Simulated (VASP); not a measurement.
# MgSi32 (a cell with a defect) in VASP: settings compared

The runs below take MgSi32 (a cell with a defect) through single point, with LDA, PBE.

Program: VASP 6.6.1. These are calculated values, not measurements. Logs are shortened: lines on timing, memory, paths and dates and some standing lists are left out, and cuts for length are marked.

**1. The cell of the first run**

The cell holds a defect, 33 atoms: a = 9.474 Å, b = 9.474 Å, c = 9.474 Å, α = 109.47°, β = 109.47°, γ = 109.47°.

**2. Single point, LDA**

INCAR reads:

```
SYSTEM = MgSi32
PREC = Accurate ; ENCUT = 520
EDIFF = 1E-6 ; ISMEAR = -1
SIGMA = 0.01 ; LREAL = Auto
LASPH = .True. ; NELM = 120
ALGO = Normal ; ISIF = 2
LWAVE = .False. ; LCHARG = .False.
NBANDS = 87 ; GGA_COMPAT = .False.
```

KPOINTS reads:

```
Automatic mesh
0
Gamma
  1 1 1
  0.25 0.25 0.25
```

POSCAR reads:

```
MgSi32
1.0
   -5.4697269702      5.4697269702      5.4697269702
    5.4697269702     -5.4697269702      5.4697269702
    5.4697269702      5.4697269702     -5.4697269702
Si Mg
32 1
Direct
    0.0013747349     -0.0000390379      0.2470692012
   -0.0019440114      0.2467958299     -0.0032483686
   -0.0019784057      0.4981950181      0.7452365843
    0.0013677742      0.7485941871      0.4984502000
    0.2483438812     -0.0000808080      0.0000365552
    0.2527977413      0.2512713111      0.7497825532
    0.2484036121      0.5015219735      0.4984215776
    0.2354241346      0.7356465828      0.2340920164
    0.4996599369     -0.0002230293      0.7623890839
    0.4996221916      0.2637815143      0.4982691925
    0.4997881706      0.5015969902      0.2470285611
    0.4997618944      0.7484931538      0.0001017372
    0.7635827623     -0.0002038732      0.4983537046
    0.7511741983      0.2513706238      0.2516191429
    0.7465938240      0.4981230073     -0.0033621618
    0.7511209332      0.7529807818      0.7498269471
    0.0144534727     -0.0000120462      0.4985218075
   -0.0002698785      0.2499255266      0.2484473605
   -0.0152124450      0.4849473505     -0.0165249913
   -0.0002569817      0.7499022629      0.7484144955
    0.2492160364     -0.0000858393      0.2479459742
    0.2498016823      0.2499679899     -0.0015380914
    0.2497439201      0.4999172239      0.7484316407
    0.2492040476      0.7494031724      0.4984117681
    0.4998173445     -0.0000357224      0.0130919209
    0.4996281288      0.2502093767      0.7486758889
    0.4998023782      0.5146289113      0.4984776485
    0.4997110122      0.7494667606      0.2480161116
    0.7501734221     -0.0001121871      0.7488797744
    0.7500860093      0.2502585225      0.4984778968
    0.7497558163      0.4999301818      0.2484128720
    0.7497818772      0.7499090579     -0.0015300030
    0.4994062214     -0.0003811162      0.4982846007
```

Potentials or basis: VASP PAW LDA potentials, release 64 (Si, Mg).

The run is started by

```bash
> cat potpaw_LDA.64/Si/POTCAR potpaw_LDA.64/Mg/POTCAR > POTCAR
> mpirun -np 1 vasp_std > vasp.out
```

OUTCAR:

```text
SYSTEM = MgSi32
   PREC = Accurate
   ENCUT = 520
   EDIFF = 1E-6
   ISMEAR = -1
   LREAL = Auto
   LASPH = .True.
   NELM = 120
   ISIF = 2

 ion  position               nearest neighbor table
   1  0.001  1.000  0.247-  17 2.34  21 2.35  18 2.37  32 2.37
   2  0.998  0.247  0.997-  19 2.34  29 2.35  18 2.37  22 2.37
   3  0.998  0.498  0.745-  19 2.34  30 2.35  20 2.37  23 2.37
   4  0.001  0.749  0.498-  17 2.34  24 2.35  20 2.37  31 2.37
   5  0.248  1.000  0.000-  25 2.34  21 2.35  20 2.37  22 2.37
   6  0.253  0.251  0.750-  17 2.34  26 2.35  22 2.37  23 2.37
   7  0.248  0.502  0.498-  27 2.34  24 2.35  18 2.37  23 2.37
   8  0.235  0.736  0.234-  19 2.37  28 2.42  21 2.42  24 2.42  33 2.50
   9  0.500  1.000  0.762-  25 2.37  24 2.42  29 2.42  26 2.42  33 2.50
  10  0.500  0.264  0.498-  27 2.38  21 2.42  30 2.42  26 2.42  33 2.50
  11  0.500  0.502  0.247-  27 2.34  28 2.35  22 2.37  31 2.37
  12  0.500  0.748  0.000-  25 2.34  28 2.35  23 2.37  32 2.37
  13  0.764  1.000  0.498-  17 2.38  28 2.42  30 2.42  29 2.42  33 2.50
  14  0.751  0.251  0.252-  25 2.34  30 2.35  18 2.37  31 2.37
  15  0.747  0.498  0.997-  19 2.34  26 2.35  32 2.37  31 2.37
  16  0.751  0.753  0.750-  27 2.34  29 2.35  32 2.37  20 2.37
  17  0.014  1.000  0.499-   6 2.34   4 2.34   1 2.34  13 2.38
  18  1.000  0.250  0.248-   1 2.37   7 2.37   2 2.37  14 2.37
  19  0.985  0.485  0.983-  15 2.34   2 2.34   3 2.34   8 2.37
  20  1.000  0.750  0.748-   4 2.37   3 2.37   5 2.37  16 2.37
  21  0.249  1.000  0.248-   1 2.35   5 2.35  10 2.42   8 2.42  33 2.74
  22  0.250  0.250  0.998-  11 2.37   5 2.37   6 2.37   2 2.37
  23  0.250  0.500  0.748-   3 2.37  12 2.37   7 2.37   6 2.37
  24  0.249  0.749  0.498-   4 2.35   7 2.35   9 2.42   8 2.42  33 2.74
  25  0.500  1.000  0.013-  14 2.34   5 2.34  12 2.34   9 2.37
  26  0.500  0.250  0.749-   6 2.35  15 2.35  10 2.42   9 2.42  33 2.74
  27  0.500  0.515  0.498-  16 2.34   7 2.34  11 2.34  10 2.38
  28  0.500  0.749  0.248-  11 2.35  12 2.35  13 2.42   8 2.42  33 2.74
  29  0.750  1.000  0.749-  16 2.35   2 2.35  13 2.42   9 2.42  33 2.74
  30  0.750  0.250  0.498-   3 2.35  14 2.35  10 2.42  13 2.42  33 2.74
  31  0.750  0.500  0.248-  11 2.37  14 2.37   4 2.37  15 2.37
  32  0.750  0.750  0.998-   1 2.37  12 2.37  16 2.37  15 2.37
  33  0.499  1.000  0.498-   9 2.50   8 2.50  13 2.50  10 2.50  24 2.74  28 2.74  26 2.74  21 2.74
                            29 2.74  30 2.74

  LATTYP: Found a body centered cubic cell.
 ALAT       =    10.9394539404

  Lattice vectors:

 A1 = (  -5.4697269702,   5.4697269702,   5.4697269702)
 A2 = (   5.4697269702,  -5.4697269702,   5.4697269702)
 A3 = (   5.4697269702,   5.4697269702,  -5.4697269702)

Analysis of symmetry for initial positions (statically):
=====================================================================
 Subroutine PRICEL returns:
 Original cell was already a primitive cell.

 Routine SETGRP: Setting up the symmetry group for a
 body centered cubic supercell.

 Subroutine GETGRP returns: Found  1 space group operations
 (whereof  1 operations were pure point group operations)
 out of a pool of 48 trial point group operations.

The static configuration has the point symmetry C_1 .

Analysis of symmetry for dynamics (positions and initial velocities):
=====================================================================
 Subroutine PRICEL returns:
 Original cell was already a primitive cell.

 Routine SETGRP: Setting up the symmetry group for a
 body centered cubic supercell.

 Subroutine GETGRP returns: Found  1 space group operations
 (whereof  1 operations were pure point group operations)
 out of a pool of 48 trial point group operations.

The dynamic configuration has the point symmetry C_1 .

 Subroutine INISYM returns: Found  1 space group operations
 (whereof  1 operations are pure point group operations),
 and found     1 'primitive' translations

----------------------------------------------------------------------------------------

                                     Primitive cell

  volume of cell :     654.5713

  direct lattice vectors                    reciprocal lattice vectors
    -5.469726970  5.469726970  5.469726970     0.000000000  0.091412241  0.091412241
     5.469726970 -5.469726970  5.469726970     0.091412241  0.000000000  0.091412241
     5.469726970  5.469726970 -5.469726970     0.091412241  0.091412241  0.000000000

  length of vectors
     9.473845016  9.473845016  9.473845016     0.129276431  0.129276431  0.129276431

  position of ions in fractional coordinates (direct lattice)
     0.001374735  0.999960962  0.247069201
     0.998055989  0.246795830  0.996751631
     0.998021594  0.498195018  0.745236584
     0.001367774  0.748594187  0.498450200
     0.248343881  0.999919192  0.000036555
     0.252797741  0.251271311  0.749782553
[... 25 lines left out ...]
     0.749781877  0.749909058  0.998469997
     0.499406221  0.999618884  0.498284601

  ion indices of the primitive-cell ions
   primitive index   ion index
                 1           1
                 2           2
                 3           3
                 4           4
                 5           5
                 6           6
[... 25 lines left out ...]
                32          32
                33          33

----------------------------------------------------------------------------------------

 KPOINTS: Automatic mesh

Automatic generation of k-mesh.
 Grid dimensions read from file:
 generate k-points for:    1    1    1

 Generating k-lattice:

  Cartesian coordinates                     Fractional coordinates (reciprocal lattice)
     0.000000000  0.091412241  0.091412241     1.000000000  0.000000000  0.000000000
     0.091412241  0.000000000  0.091412241     0.000000000  1.000000000  0.000000000
     0.091412241  0.091412241  0.000000000     0.000000000  0.000000000  1.000000000

  Length of vectors
     0.129276431  0.129276431  0.129276431

  Shift w.r.t. Gamma in fractional coordinates (k-lattice)
     0.250000000  0.250000000  0.250000000

 Subroutine IBZKPT returns following result:
 ===========================================

 Found      1 irreducible k-points:

 Following reciprocal coordinates:
            Coordinates               Weight
  0.250000  0.250000  0.250000      2.000000
   k-points           NKPTS =      1   k-points in BZ     NKDIM =      1   number of bands    NBANDS=     87
   number of dos      NEDOS =    301   number of ions     NIONS =     33
   total plane-waves  NPLWV = 343000
   dimension x,y,z NGX =    70 NGY =   70 NGZ =   70
   dimension x,y,z NGXF=   140 NGYF=  140 NGZF=  140
   ions per type =              32   1
   NGX,Y,Z   is equivalent  to a cutoff of  12.28, 12.28, 12.28 a.u.
   NGXF,Y,Z  is equivalent  to a cutoff of  24.57, 24.57, 24.57 a.u.
 SYSTEM =  MgSi32
   PREC   = accura    normal or accurate (medium, high low for compatibility)
   ISTART =      0    job   : 0-new  1-cont  2-samecut
   ICHARG =      2    charge: 1-file 2-atom 10-const
   ISPIN  =      1    spin polarized calculation?
   LNONCOLLINEAR =      F non collinear calculations
   LSORBIT =      F    spin-orbit coupling
   LASPH  =      T    aspherical Exc in radial PAW
   ENCUT  =  520.0 eV  38.22 Ry    6.18 a.u.  17.62 17.62 17.62*2*pi/ulx,y,z
   NELM   =    120;   NELMIN=  2; NELMDL= -5     # of ELM steps
   EDIFF  = 0.1E-05   stopping-criterion for ELM
   LREAL  =      T    real-space projection
   EDIFFG = 0.1E-04   stopping-criterion for IOM
   NSW    =      0    number of steps for IOM
   IBRION =     -1    ionic relax: 0-MD 1-quasi-New 2-CG
   NFREE  =      0    steps in history (QN), initial steepest desc. (CG)
   ISIF   =      2    stress and relaxation
   ISYM   =      2    0-nonsym 1-usesym 2-fastsym
   POTIM  = 0.5000    time-step for ionic-motion
   TEBEG  =    0.0;   TEEND  =   0.0 temperature during run
   PSTRESS=    0.0 pullay stress
   NELECT =     130.0000    total number of electrons
   NUPDOWN=      -1.0000    fix difference up-down
   EMIN   =  10.00;   EMAX   =-10.00  energy-range for DOS
   EFERMI =   0.00;   METHOD = LEGACY
   ISMEAR =    -1;   SIGMA  =   0.01  broadening in eV -4-tet -1-fermi 0-gaus
   EFERMI_NEDOS =   21; number of points for ismear=-14 and -15
   IALGO  =     38    algorithm
   IMIX   =      4    mixing-type and parameters
     AMIX     =   0.40;   BMIX     =  1.00
     AMIX_MAG =   1.60;   BMIX_MAG =  1.00
  volume/ion in A,a.u.               =      19.84       133.86
  Fermi-wavevector in a.u.,A,eV,Ry     =   0.955147  1.804966 12.412679  0.912306
  Thomas-Fermi vector in A             =   2.083958
   LORBIT       =      0    0 simple, 1 ext, 2 COOP (PROOUT), +10 PAW based schemes
   GGA     = CA    functional components
   LHFCALC =     F    Hartree Fock is set to
   AEXX    =    0.0000 exact exchange contribution
   IVDW    =     0    specifies the selected vdW correction
   LEPSILON=     F    determine dielectric tensor
   LRPA    =     F    only Hartree local field effects (RPA)
 non-spin polarized calculation
  energy-cutoff  :      520.00
  volume of cell :      654.57
 maximum number of plane-waves:     17604
 NGX is ok and might be reduce to    70
   NGX = 35   NGY = 35   NGZ = 35

 number of electron     130.0000004 magnetization

 Free energy of the ion-electron system (eV)
  ---------------------------------------------------
  ext. energy  EPLUGINS =         0.00000000
  ---------------------------------------------------
  free energy    TOTEN  =      -187.34001178 eV

  energy without entropy =     -187.34001043  energy(sigma->0) =     -187.34001110

 E-fermi :   6.7900     XC(G=0):  -9.6170

 val. band max:        6.6602766396   @ k =   0.2500   0.2500   0.2500
 cond. band min:       6.9301171385   @ k =   0.2500   0.2500   0.2500
 fundamental gap:      0.2698404989
 Fermi energy:         6.7900043921

 k-point     1 :       0.2500    0.2500    0.2500
  band No.  band energies     occupation
      1      -5.5151      2.00000
      2      -5.3210      2.00000
      3      -5.3208      2.00000
      4      -5.3205      2.00000
      5      -3.5708      2.00000
      6      -3.5451      2.00000
[... 69 lines left out ...]
     76       7.1622      0.00000
     77       7.4542      0.00000
 [bands above 77 left out]

------------------------ aborting loop because EDIFF is reached ----------------------------------------

  FORCE on cell =-STRESS in cart. coord.  units (eV):
  Direction    XX          YY          ZZ          XY          YZ          ZX
  --------------------------------------------------------------------------------------
  -------------------------------------------------------------------------------------
  Total       -4.7311290     -4.7473227     -4.7341891      0.0277028      0.0414625      0.0387794
  in kB      -11.5802635    -11.6199002    -11.5877535      0.0678075      0.1014867      0.0949193
  external PRESSURE =     -11.5959724 kB  Pullay stress =       0.0000000 kB

 VOLUME and BASIS-vectors are now :
 -----------------------------------------------------------------------------
  energy-cutoff  :      520.00
  volume of cell :      654.57
      direct lattice vectors                 reciprocal lattice vectors
    -5.469726970  5.469726970  5.469726970     0.000000000  0.091412241  0.091412241
     5.469726970 -5.469726970  5.469726970     0.091412241  0.000000000  0.091412241
     5.469726970  5.469726970 -5.469726970     0.091412241  0.091412241  0.000000000

 POSITION                                       TOTAL-FORCE (eV/Angst)
 -----------------------------------------------------------------------------------
      6.81340     -4.11059      4.12563        -0.002822      0.013889     -0.002064
      1.34277      9.56115      1.35704        -0.000835     -0.011549      0.000183
      1.34233      6.81016      4.10766         0.001915      0.001902     -0.013736
      6.81351     -1.36074      1.37570        -0.003495      0.002176      0.012898
      4.11111     -4.11071      6.82746         0.000062      0.018355      0.000701
      4.09276      4.10946     -1.34399        -0.007599      0.003131      0.001976
[... 25 lines left out ...]
      5.46205      5.46066      2.74154        -0.002607     -0.002272     -0.002142
      5.46151     -0.01055      5.47378        -0.000854      0.000393      0.004609
 -----------------------------------------------------------------------------------
    total drift:                                0.011154      0.018415     -0.008773

  FREE ENERGIE OF THE ION-ELECTRON SYSTEM (eV)
  ---------------------------------------------------
  free  energy   TOTEN  =      -187.3400117777 eV

  energy  without entropy=     -187.3400104285  energy(sigma->0) =     -187.34001110
```

Run time: 62 s. Hardware: 1 thread of AMD EPYC 9R45 (Zen 5), shared host; peak memory 0.44 GiB.

Results:

```yaml
Free_energy: -187.3400 eV
Pressure: -1.2 GPa
Largest_force: 0.085 eV/Å
```

Forces on the atoms (eV/Å):
```
Si  -0.003  0.014 -0.002
Si  -0.001 -0.012  0.000
Si   0.002  0.002 -0.014
Si  -0.003  0.002  0.013
Si   0.000  0.018  0.001
Si  -0.008  0.003  0.002
Si   0.005 -0.003  0.013
Si   0.051  0.052  0.044
Si  -0.042 -0.046  0.051
Si  -0.040  0.049 -0.042
Si   0.015  0.000 -0.003
Si   0.017 -0.002  0.003
Si   0.050 -0.040 -0.041
Si  -0.003 -0.002 -0.017
Si  -0.010 -0.003 -0.003
Si   0.000 -0.008  0.000
Si  -0.005 -0.002  0.001
Si   0.001 -0.002  0.001
Si  -0.002  0.000  0.001
Si   0.003 -0.004 -0.001
Si  -0.008  0.016 -0.002
Si  -0.003 -0.003 -0.003
Si  -0.003  0.001  0.000
Si  -0.008 -0.006  0.016
Si   0.007  0.007 -0.010
Si  -0.009  0.003  0.000
Si  -0.001 -0.003  0.003
Si   0.013 -0.007 -0.002
Si  -0.004 -0.019  0.001
Si  -0.006 -0.005 -0.013
Si  -0.002  0.001  0.001
Si  -0.003 -0.002 -0.002
Mg  -0.001  0.000  0.005
```

Caveat: the k points lie up to 0.81 Å⁻¹ apart.

**3. Single point, LDA**

INCAR reads:

```
SYSTEM = MgSi32
  PREC = Accurate
  ENCUT = 520
  EDIFF = 1E-6
  ISMEAR = -1
  SIGMA = 0.01
  LREAL = Auto
  LASPH = .TRUE.
  NELM = 120
  ALGO = Normal
  ISIF = 2
  LWAVE = .FALSE.
  LCHARG = .FALSE.
  NBANDS = 87
  NELECT = 128.0
  GGA_COMPAT = .FALSE.
```

KPOINTS is that of step 2.

POSCAR reads:

```
MgSi32
1.0
   -5.4697269702      5.4697269702      5.4697269702
    5.4697269702     -5.4697269702      5.4697269702
    5.4697269702      5.4697269702     -5.4697269702
Si Mg
32 1
Direct
   -0.0003185063      0.0005407476      0.2487768753
    0.0028820952      0.2505359708      0.0021055046
    0.0031361135      0.5022261124      0.7504749860
   -0.0003087936      0.7489937938      0.5005628192
    0.2495561978      0.0005408819     -0.0011913626
    0.2514374667      0.2522949567      0.7523285603
    0.2495596262      0.4988491392      0.5003436173
    0.2371630321      0.7364694336      0.2362745906
    0.5013927461      0.0004927947      0.7647728296
    0.5013482363      0.2648724138      0.5005059514
    0.5013358603      0.4989581990      0.2487489504
    0.5013330606      0.7489559460     -0.0011963694
    0.7652666943      0.0004891933      0.5002505409
    0.7530936063      0.2524346892      0.2507156381
    0.7512767919      0.5021823112      0.0021570957
    0.7530392434      0.7506152928      0.7522277088
    0.0120985117      0.0007040195      0.5005607865
    0.0012168072      0.2504979292      0.2504224194
   -0.0094057416      0.4898765408     -0.0102661494
    0.0013171710      0.7504794091      0.7504939343
    0.2475226172      0.0006988957      0.2466397435
    0.2512690852      0.2505748536      0.0005772788
    0.2514792819      0.5005861608      0.7504739943
    0.2473576378      0.7466675586      0.5004699261
    0.5013910285      0.0007502220      0.0114300622
    0.5013261816      0.2544519761      0.7544102844
    0.5013542476      0.5114574444      0.5004502733
    0.5011707037      0.7466587739      0.2464832384
    0.7552616523      0.0005545352      0.7542493164
    0.7552489917      0.2544949946      0.5006046507
    0.7513886553      0.5006893483      0.2505552714
    0.7512913938      0.7505396993      0.0005345141
    0.5011663981      0.0006648587      0.5007606589
```

Potentials or basis: VASP PAW LDA potentials, release 64 (Si, Mg).

The run is started by

```bash
> cat potpaw_LDA.64/Si/POTCAR potpaw_LDA.64/Mg/POTCAR > POTCAR
> mpirun -np 1 vasp_std > vasp.out
```

Run time: 70 s. Hardware: 1 thread of AMD EPYC 9R45 (Zen 5), shared host; peak memory 0.44 GiB.

It converged, with:

```yaml
Free_energy: -200.6425 eV
Largest_force: 0.058 eV/Å
```

Forces on the atoms (eV/Å):
```
Si   0.002  0.003  0.001
Si  -0.004  0.000 -0.003
Si  -0.003 -0.005 -0.004
Si  -0.002  0.001  0.001
Si   0.002  0.004 -0.001
Si  -0.001 -0.002  0.004
Si   0.006 -0.002  0.003
Si   0.037  0.033  0.028
Si  -0.028 -0.036  0.031
Si  -0.032  0.035 -0.034
Si   0.003 -0.006  0.003
Si   0.005  0.005 -0.006
Si   0.031 -0.023 -0.029
Si   0.001  0.001 -0.004
Si  -0.002 -0.006 -0.001
Si   0.005 -0.001  0.005
Si   0.003 -0.010 -0.011
Si   0.000  0.003  0.003
Si   0.008  0.008  0.006
Si   0.002 -0.002  0.003
Si  -0.001  0.011 -0.003
Si  -0.002  0.000  0.003
Si   0.000 -0.004 -0.001
Si  -0.001  0.003  0.013
Si  -0.011 -0.008  0.004
Si  -0.010  0.002  0.001
Si  -0.007  0.008 -0.013
Si   0.008  0.002  0.003
Si   0.004 -0.008 -0.006
Si   0.002 -0.004 -0.009
Si   0.000  0.001  0.000
Si  -0.003  0.001  0.005
Mg  -0.011 -0.004  0.009
```

Levels at points of the mesh, in eV from the Fermi level:
```csv
k point,band 60,band 61,band 62,band 63,band 64,band 65,band 66,band 67,band 68,band 69
"(0.25, 0.25, 0.25)",-0.35,-0.35,-0.27,-0.27,-0.27,1.32,1.64,1.64,1.64,1.76
```

Caveat: the k points lie up to 0.81 Å⁻¹ apart; the cell carries a net charge on a neutralising background, which shifts energy and pressure; the cell is charged against a uniform background, so pressure and absolute levels hang on convention.

[end of part 1 of 2]
